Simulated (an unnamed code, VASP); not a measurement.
# Cross-check of Te2Pt (Moncheite) between VASP and the unnamed code, part 2 of 2

One calculation is typed for both programs; each brings its own data sets. How far apart do they land? The cell is taken from a series of runs on this material, whose earlier steps may have relaxed, scaled, displaced or heated it; both programs get it as it stands.

VASP 6.6.1 and the unnamed code.

So far: The starting structure; the unnamed code: zone-centre phonons, PBE.

### Step 3. VASP: zone-centre phonons, PBE

Level of this step: PBE; plane waves and PAW (Te, Pt) (VASP).

The same cell, functional, mesh and smearing now go to VASP, with its own data sets.

Lines of VASP's logs that name or quote its potential files are left out.

The input, INCAR:

```
SYSTEM = Te2Pt
PREC = Accurate
ENCUT = 500
EDIFF = 1E-08
NELM = 120
ISMEAR = 1
SIGMA = 0.2
LREAL = .FALSE.
ALGO = Normal
GGA = PE
NBANDS = 17
LASPH = .TRUE.
LORBIT = 11
LWAVE = .FALSE.
LCHARG = .FALSE.
ISIF = 2
IBRION = 8
GGA_COMPAT = .FALSE.
KPAR = 2
```

The input, POSCAR:

```
Te2Pt
1.0
    4.0915265397      0.0000000000      0.0000000000
   -2.0457632698      3.5433659236      0.0000000000
    0.0000000000      0.0000000000      5.3537283648
Te Pt
2 1
Direct
    0.3333333333      0.6666666667      0.2542328033
    0.6666666667      0.3333333333      0.7457671967
    0.0000000000      0.0000000000      0.0000000000
```

The input, KPOINTS:

```
Automatic mesh
0
Gamma
4 4 4
0 0 0
```

Potentials, in the order of the species: Te and Pt (PBE family, release 64).

The run is started by

```console
> mpirun -np 2 vasp_std
```

Numbers of over 12 decimals in the logs are rounded to 6 here.

Output:

```text
[banner, memory and clock lines left out]
running    2 mpi-ranks, on    1 nodes
 distrk:  each k-point on    1 cores,    2 groups
 distr:  one band on    1 cores,    1 groups

 POSCAR found type information on POSCAR TePt
 POSCAR found :  2 types and       3 ions
 LDA part: xc-table for (Slater+PW92), standard interpolation
 POSCAR, INCAR and KPOINTS ok, starting setup
 FFT: planning ... GRIDC
 FFT: planning ... GRID_SOFT
 FFT: planning ... GRID
 WAVECAR not read
 entering main loop
       N       E                     dE             d eps       ncg     rms          rms(c)
DAV:   1     0.992780974673E+02    0.99278E+02   -0.93055E+03   450   0.106E+03
DAV:   2    -0.958485684606E+01   -0.10886E+03   -0.10581E+03   545   0.196E+02
DAV:   3    -0.139223234479E+02   -0.43375E+01   -0.42963E+01   548   0.384E+01
DAV:   4    -0.139814815417E+02   -0.59158E-01   -0.59139E-01   608   0.477E+00
DAV:   5    -0.139823440533E+02   -0.86251E-03   -0.86247E-03   524   0.480E-01    0.123E+01
DAV:   6    -0.137480439369E+02    0.23430E+00   -0.24951E+00   470   0.126E+01    0.830E+00
DAV:   7    -0.136207650342E+02    0.12728E+00   -0.58212E-01   468   0.708E+00    0.392E+00
DAV:   8    -0.135973294931E+02    0.23436E-01   -0.76101E-02   494   0.212E+00    0.907E-01
DAV:   9    -0.135959093786E+02    0.14201E-02   -0.70231E-03   494   0.690E-01    0.483E-01
DAV:  10    -0.135959158768E+02   -0.64982E-05   -0.13567E-03   536   0.231E-01    0.800E-02
DAV:  11    -0.135958884009E+02    0.27476E-04   -0.23729E-04   505   0.109E-01    0.461E-02
DAV:  12    -0.135958899757E+02   -0.15747E-05   -0.10517E-05   550   0.214E-02    0.370E-02
DAV:  13    -0.135958914670E+02   -0.14913E-05   -0.46251E-06   461   0.129E-02    0.123E-02
DAV:  14    -0.135958901834E+02    0.12836E-05   -0.39456E-06   486   0.161E-02    0.186E-03
DAV:  15    -0.135958901895E+02   -0.61480E-08   -0.22331E-07   508   0.294E-03    0.566E-04
DAV:  16    -0.135958901919E+02   -0.23238E-08   -0.13037E-08   409   0.830E-04
   1 F= -.13595890E+02 E0= -.13596182E+02  d E =0.876146E-03
 Linear response reoptimize wavefunctions to high precision
DAV:   1    -0.135958901941E+02   -0.22173E-08   -0.14809E-09   420   0.280E-04
DAV:   2    -0.135958901942E+02   -0.10937E-09   -0.94194E-11   231   0.701E-05
DAV:   3    -0.135958901941E+02    0.13233E-09   -0.15152E-11   230   0.277E-05
 Linear response DOF=           4
 Linear response progress:
  Degree of freedom:   1/  4
       N       E                     dE             d eps       ncg     rms          rms(c)
RMM:   1    -0.436155010670E-01   -0.43616E-01    0.40272E-02  2974   0.105E+00
RMM:   2    -0.431611196634E-01    0.45438E-03   -0.15123E-03  1909   0.219E-01    0.855E-02
RMM:   3    -0.430426259225E-01    0.11849E-03   -0.65748E-05  2014   0.498E-02    0.565E-02
RMM:   4    -0.429358345137E-01    0.10679E-03   -0.30568E-05  2056   0.317E-02    0.824E-03
RMM:   5    -0.429394671361E-01   -0.36326E-05   -0.83098E-07  2088   0.625E-03    0.521E-03
RMM:   6    -0.429422616943E-01   -0.27946E-05   -0.10160E-07  2097   0.222E-03    0.200E-03
RMM:   7    -0.429428617639E-01   -0.60007E-06   -0.27719E-07  2106   0.624E-04    0.732E-04
RMM:   8    -0.429426870665E-01    0.17470E-06   -0.15271E-07  2108   0.245E-04    0.125E-04
RMM:   9    -0.429424967209E-01    0.19035E-06   -0.95952E-08  2156   0.809E-05    0.151E-05
RMM:  10    -0.429424910081E-01    0.57128E-08   -0.57777E-08  2147   0.252E-05    0.841E-06
 first order change of Fermi-energy  -0.10725E-04
 force on displaced ion       1 direction 1 :  -5.001  -0.001  -0.001
 Linear response progress:
  Degree of freedom:   2/  4
       N       E                     dE             d eps       ncg     rms          rms(c)
RMM:   1    -0.549626538999E-01   -0.54963E-01    0.39291E-02  1016   0.104E+00
RMM:   2    -0.538980650411E-01    0.10646E-02   -0.14983E-03   682   0.216E-01    0.127E-01
RMM:   3    -0.537475158388E-01    0.15055E-03   -0.11485E-04   719   0.608E-02    0.873E-02
RMM:   4    -0.536353098878E-01    0.11221E-03   -0.51776E-05   721   0.405E-02    0.438E-02
RMM:   5    -0.535778749841E-01    0.57435E-04   -0.16215E-05   721   0.239E-02    0.112E-02
RMM:   6    -0.535810577924E-01   -0.31828E-05   -0.46399E-07   737   0.411E-03    0.672E-03
RMM:   7    -0.535822668561E-01   -0.12091E-05   -0.30039E-07   733   0.282E-03    0.116E-03
RMM:   8    -0.535811051702E-01    0.11617E-05   -0.29375E-08   752   0.839E-04    0.591E-04
RMM:   9    -0.535803505913E-01    0.75458E-06   -0.21663E-09   739   0.290E-04    0.133E-04
RMM:  10    -0.535803671259E-01   -0.16535E-07   -0.27877E-09   770   0.635E-05    0.703E-05
RMM:  11    -0.535803145132E-01    0.52613E-07   -0.11276E-08   732   0.591E-05    0.284E-05
RMM:  12    -0.535803329230E-01   -0.18410E-07    0.30761E-08   788   0.148E-05    0.947E-06
RMM:  13    -0.535803436371E-01   -0.10714E-07   -0.60121E-09   693   0.119E-05    0.285E-06
RMM:  14    -0.535803436499E-01   -0.12712E-10   -0.36015E-09   549   0.812E-06    0.110E-06
 first order change of Fermi-energy  -0.64500E+00
 force on displaced ion       1 direction 3 :  -0.000   0.000  -7.119
 Linear response progress:
  Degree of freedom:   3/  4
       N       E                     dE             d eps       ncg     rms          rms(c)
RMM:   1    -0.258508571516E+00   -0.25851E+00   -0.25532E-01  1390   0.323E+00
RMM:   2    -0.254324730953E+00    0.41838E-02   -0.64552E-03  1228   0.475E-01    0.165E-01
RMM:   3    -0.254376874556E+00   -0.52144E-04   -0.26838E-04  1303   0.104E-01    0.102E-01
RMM:   4    -0.254907216704E+00   -0.53034E-03   -0.37171E-04  1333   0.106E-01    0.165E-02
RMM:   5    -0.254886775761E+00    0.20441E-04   -0.24145E-05  1325   0.290E-02    0.839E-03
RMM:   6    -0.254911161735E+00   -0.24386E-04   -0.10685E-06  1361   0.693E-03    0.216E-03
RMM:   7    -0.254902973372E+00    0.81884E-05   -0.22940E-07  1375   0.210E-03    0.138E-03
RMM:   8    -0.254882811913E+00    0.20161E-04    0.12733E-09  1375   0.857E-04    0.413E-04
RMM:   9    -0.254878087990E+00    0.47239E-05   -0.27468E-08  1354   0.859E-04    0.114E-04
RMM:  10    -0.254878638872E+00   -0.55088E-06    0.10515E-07  1355   0.265E-04    0.156E-05
RMM:  11    -0.254878682991E+00   -0.44119E-07   -0.88504E-09  1410   0.538E-05    0.853E-06
RMM:  12    -0.254878723323E+00   -0.40332E-07   -0.11469E-08  1405   0.232E-05    0.207E-06
RMM:  13    -0.254878761930E+00   -0.38607E-07   -0.11414E-08  1438   0.138E-05    0.872E-07
RMM:  14    -0.254878754679E+00    0.72505E-08   -0.15729E-09  1078   0.108E-05    0.376E-07
 first order change of Fermi-energy   0.54027E-03
 force on displaced ion       3 direction 1 : -10.293   0.000   0.000
 Linear response progress:
  Degree of freedom:   4/  4
       N       E                     dE             d eps       ncg     rms          rms(c)
RMM:   1    -0.267837343735E+00   -0.26784E+00   -0.24804E-01   769   0.322E+00
RMM:   2    -0.264278578646E+00    0.35588E-02   -0.57556E-03   672   0.476E-01    0.181E-01
RMM:   3    -0.264198510676E+00    0.80068E-04   -0.38399E-04   713   0.120E-01    0.107E-01
RMM:   4    -0.264546921849E+00   -0.34841E-03   -0.37560E-04   717   0.103E-01    0.248E-02
RMM:   5    -0.264607290282E+00   -0.60368E-04   -0.13640E-05   703   0.225E-02    0.996E-03
RMM:   6    -0.264612543888E+00   -0.52536E-05   -0.15234E-06   715   0.773E-03    0.240E-03
RMM:   7    -0.264577989190E+00    0.34555E-04   -0.17994E-07   737   0.198E-03    0.346E-04
RMM:   8    -0.264575510780E+00    0.24784E-05    0.88877E-09   754   0.432E-04    0.144E-04
RMM:   9    -0.264574902771E+00    0.60801E-06    0.97168E-10   721   0.228E-04    0.512E-05
RMM:  10    -0.264575036566E+00   -0.13379E-06    0.11740E-08   767   0.664E-05    0.262E-05
RMM:  11    -0.264575179183E+00   -0.14262E-06    0.37093E-09   759   0.431E-05    0.123E-05
RMM:  12    -0.264575276952E+00   -0.97769E-07    0.17053E-08   746   0.300E-05    0.315E-06
RMM:  13    -0.264575307536E+00   -0.30584E-07   -0.66441E-09   794   0.160E-05    0.113E-06
RMM:  14    -0.264575299955E+00    0.75807E-08    0.50429E-09   614   0.142E-05    0.316E-07
 first order change of Fermi-energy  -0.20567E-03
 force on displaced ion       3 direction 3 :   0.000   0.000  -9.615
 Linear response finished
```

Hardware: 2 MPI ranks of Intel Xeon Platinum 8375C at 2.90GHz (Ice Lake), shared host.

OUTCAR, selected parts (step 3):

```text
ion  position               nearest neighbor table
   1  0.333  0.667  0.254-   3 2.73   3 2.73   3 2.73   2 3.54   2 3.54   2 3.54   2 3.60   2 3.60
                             2 3.60
   2  0.667  0.333  0.746-   3 2.73   3 2.73   3 2.73   1 3.54   1 3.54   1 3.54   1 3.60   1 3.60
                             1 3.60
   3  0.000  0.000  0.000-   1 2.73   2 2.73   1 2.73   2 2.73   2 2.73   1 2.73

  LATTYP: Found a hexagonal cell.
 ALAT       =     4.0915265397
 C/A-ratio  =     1.3084916627

 Subroutine GETGRP returns: Found 12 space group operations
 (whereof 12 operations were pure point group operations)

The static configuration has the point symmetry D_3d.

 Found     13 irreducible k-points:

   k-points           NKPTS =     13   k-points in BZ     NKDIM =     13   number of bands    NBANDS=     17

   dimension x,y,z NGX =    30 NGY =   30 NGZ =   40
   dimension x,y,z NGXF=    60 NGYF=   60 NGZF=   80

   ENCUT  =  500.0 eV  36.75 Ry    6.06 a.u.   7.46  7.46  9.76*2*pi/ulx,y,z

   NELECT =      22.0000    total number of electrons

 k-points in reciprocal lattice and weights: Automatic mesh
   0.00000000  0.00000000  0.00000000       0.016
   0.25000000  0.00000000  0.00000000       0.094
   0.50000000  0.00000000  0.00000000       0.047
   0.25000000  0.25000000  0.00000000       0.094
   0.00000000  0.00000000  0.25000000       0.031
   0.25000000  0.00000000  0.25000000       0.094
   0.00000000  0.25000000  0.25000000       0.094
   0.50000000  0.00000000  0.25000000       0.094
   0.25000000  0.25000000  0.25000000       0.188
   0.00000000  0.00000000  0.50000000       0.016
   0.25000000  0.00000000  0.50000000       0.094
   0.50000000  0.00000000  0.50000000       0.047
   0.25000000  0.25000000  0.50000000       0.094

 average (electrostatic) potential at core
       1 -87.3036       2 -87.3036       3 -66.7696

  Total       -0.0247747     -0.0247747     -0.1448619     -0.0000000     -0.0000000     -0.0000000
  in kB       -0.5114015     -0.5114015     -2.9902475     -0.0000000     -0.0000000     -0.0000000
  external PRESSURE =      -1.3376835 kB  Pullay stress =       0.0000000 kB

  energy-cutoff  :      500.00
  volume of cell :       77.62
      direct lattice vectors                 reciprocal lattice vectors
     4.091526540  0.000000000  0.000000000     0.244407556  0.141108768  0.000000000
    -2.045763270  3.543365924  0.000000000     0.000000000  0.282217536  0.000000000
     0.000000000  0.000000000  5.353728365     0.000000000  0.000000000  0.186785719

 POSITION                                       TOTAL-FORCE (eV/Angst)
 -----------------------------------------------------------------------------------
     -0.00000      2.36224      1.36109         0.000000     -0.000000     -0.180351
      2.04576      1.18112      3.99263        -0.000000      0.000000      0.180351
      0.00000      0.00000      0.00000         0.000000      0.000000      0.000000
 -----------------------------------------------------------------------------------
    total drift:                               -0.000000      0.000000      0.000000

 Eigenvectors and eigenvalues of the dynamical matrix
 ----------------------------------------------------

   1 f  =    4.765899 THz    29.945029 2PiTHz  158.973290 cm-1    19.710167 meV
             X         Y         Z           dx          dy          dz
     -0.000000  2.362244  1.361093    -0.417060   -0.205431   -0.000000
      2.045763  1.181122  3.992635    -0.417060   -0.205431    0.000000
      0.000000  0.000000  0.000000     0.675922    0.332938   -0.000000

   2 f  =    4.765899 THz    29.945029 2PiTHz  158.973290 cm-1    19.710167 meV
             X         Y         Z           dx          dy          dz
     -0.000000  2.362244  1.361093    -0.205431    0.417060   -0.000000
      2.045763  1.181122  3.992635    -0.205431    0.417060   -0.000000
      0.000000  0.000000  0.000000     0.332938   -0.675922    0.000000

   3 f  =    4.610463 THz    28.968395 2PiTHz  153.788502 cm-1    19.067336 meV
             X         Y         Z           dx          dy          dz
     -0.000000  2.362244  1.361093    -0.000000   -0.000000   -0.465465
      2.045763  1.181122  3.992635    -0.000000   -0.000000   -0.465465
      0.000000  0.000000  0.000000     0.000000    0.000000    0.752785

   4 f  =    4.249507 THz    26.700437 2PiTHz  141.748281 cm-1    17.574539 meV
             X         Y         Z           dx          dy          dz
     -0.000000  2.362244  1.361093     0.000000    0.000000   -0.707107
      2.045763  1.181122  3.992635     0.000000    0.000000    0.707107
      0.000000  0.000000  0.000000    -0.000000   -0.000000   -0.000000

   5 f  =    3.056238 THz    19.202911 2PiTHz  101.945134 cm-1    12.639580 meV
             X         Y         Z           dx          dy          dz
     -0.000000  2.362244  1.361093    -0.634325   -0.312461   -0.000000
      2.045763  1.181122  3.992635     0.634325    0.312461    0.000000
      0.000000  0.000000  0.000000    -0.000000    0.000000    0.000000

   6 f  =    3.056238 THz    19.202911 2PiTHz  101.945134 cm-1    12.639580 meV
             X         Y         Z           dx          dy          dz
     -0.000000  2.362244  1.361093    -0.312461    0.634325   -0.000000
      2.045763  1.181122  3.992635     0.312461   -0.634325    0.000000
      0.000000  0.000000  0.000000     0.000000   -0.000000   -0.000000

   7 f/i=    0.000340 THz     0.002138 2PiTHz    0.011349 cm-1     0.001407 meV
             X         Y         Z           dx          dy          dz
     -0.000000  2.362244  1.361093    -0.000000    0.000000    0.532299
      2.045763  1.181122  3.992635    -0.000000    0.000000    0.532299
      0.000000  0.000000  0.000000    -0.000000    0.000000    0.658266

   8 f/i=    0.004615 THz     0.028998 2PiTHz    0.153947 cm-1     0.019087 meV
             X         Y         Z           dx          dy          dz
     -0.000000  2.362244  1.361093    -0.155790    0.509498   -0.000000
      2.045763  1.181122  3.992635    -0.155790    0.509498   -0.000000
      0.000000  0.000000  0.000000    -0.192252    0.628746   -0.000000

   9 f/i=    0.004615 THz     0.028998 2PiTHz    0.153947 cm-1     0.019087 meV
             X         Y         Z           dx          dy          dz
     -0.000000  2.362244  1.361093    -0.509498   -0.155790    0.000000
      2.045763  1.181122  3.992635    -0.509498   -0.155790    0.000000
      0.000000  0.000000  0.000000    -0.628746   -0.192252    0.000000

 ELASTIC MODULI CONTR FROM IONIC RELAXATION (kBar)
 Direction    XX          YY          ZZ          XY          YZ          ZX
 --------------------------------------------------------------------------------
 XX        -384.1375   -282.0947   -349.0735     -0.0000    132.5523      0.0000
 YY        -282.0947   -384.1375   -349.0735     -0.0000   -132.5523     -0.0000
 ZZ        -349.0735   -349.0735   -365.7952     -0.0000     -0.0000      0.0000
 XY          -0.0000     -0.0000     -0.0000    -51.0214     -0.0000    110.8136
 YZ         132.5523   -132.5523     -0.0000     -0.0000   -344.3676     -0.0000
 ZX           0.0000     -0.0000      0.0000    110.8136     -0.0000   -240.6765
 --------------------------------------------------------------------------------
```

The k-mesh is coarse for a metal.

### Step 4. Comparison

Known differences besides the potentials themselves: VASP's run holds the zone centre alone; the data sets hold 50 valence electrons in the unnamed code (on its PAW soft_1 files) and 22 in VASP; the cutoff is 420 eV in the unnamed code and 500 eV in VASP. Total energies have different zeros and are not compared.

Compared:

| quantity | unnamed code | VASP | difference |
| --- | --- | --- | --- |
| optical mode 1 to 2 (cm⁻¹) | 101.6 | 101.9 | -0.30 % |
| optical mode 3 (cm⁻¹) | 141.8 | 141.7 | +0.05 % |
| optical mode 4 (cm⁻¹) | 154.0 | 153.8 | +0.14 % |
| optical mode 5 to 6 (cm⁻¹) | 159.2 | 159.0 | +0.17 % |

Modes are paired by rising frequency, not by their patterns, so a pair may set unlike modes beside each other; they are those without the splitting of longitudinal modes.

### Step 5. Outcome

```yaml
r_m_s_difference_of_the_optical_zone_centre_modes_each_program_s_sorted_by_frequency_zone_centre_phonons_pbe: 0.26 cm⁻¹
```

In words: The r.m.s. difference of the optical zone-centre modes, each program's sorted by frequency is 0.26 cm⁻¹ (zone-centre phonons, PBE). The data sets hold unlike numbers of valence electrons (50 in the unnamed code and 22 in VASP), so part of the differences may come from the potentials. How closely two codes agree says nothing of how well the functional describes the real material.

[Lines on the potential files, build, host, timing and source positions are cut from VASP's logs without a mark.]

[Logs are printed without paths, hosts, clocks, repeated set-up lines and the standing remarks that a program may print on its own settings, such as how far it seeks lower states.]

[Hosts, paths, dates, database ids (printed as entryN), source tags and the programs' standing remarks are cut or masked in the printed files.]

[VASP runs that did not converge can be left out without a line of their own.]
